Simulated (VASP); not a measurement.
LaRu2, 6 atoms in the cell. It takes space group Fd-3m (No. 227, cubic). The conventional cell has a = 7.710 Å, b = 7.710 Å, c = 7.710 Å, α = 90.00°, β = 90.00°, γ = 90.00°. Around La (site symmetry -43m) lie 12 Ru at 3.20 Å and 4 La at 3.34 Å. Ru (site symmetry -3m) has 6 Ru at 2.73 Å as nearest neighbours. 

```yaml
Program: VASP 6.6.1
Task: relaxation of cell and atoms
Functional: PBEsol
Dispersion: D3(BJ)
Potentials_or_basis: VASP PAW PBE potentials, release 64 (La, Ru_pv)
Cutoff: 600 eV
k_mesh: 6 × 6 × 6
Occupations: fermi-dirac, width 0.05 eV
Spin: no spin polarisation
Further_INCAR_settings: ALGO = Normal; EDIFF = 1e-07; IBRION = 2; EDIFFG = -0.005; NSW = 60; ISIF = 3
```

Potentials or basis: VASP PAW PBE potentials, release 64 (La, Ru_pv).

The run is started by

```console
$ cat potpaw_PBE.64/La/POTCAR potpaw_PBE.64/Ru_pv/POTCAR > POTCAR
$ mpirun -np 1 vasp_std > vasp.out
```

Hardware: 1 thread of AMD EPYC 9R45 96-Core Processor (Zen 5), on a shared host.

Q: Estimate the wall time of this run.

A: It took 12 min on 1 thread of AMD EPYC 9R45 96-Core Processor (Zen 5) (shared host), peak memory 0.39 GiB. Counts: scf iterations 85, k points 16, ion steps 7.
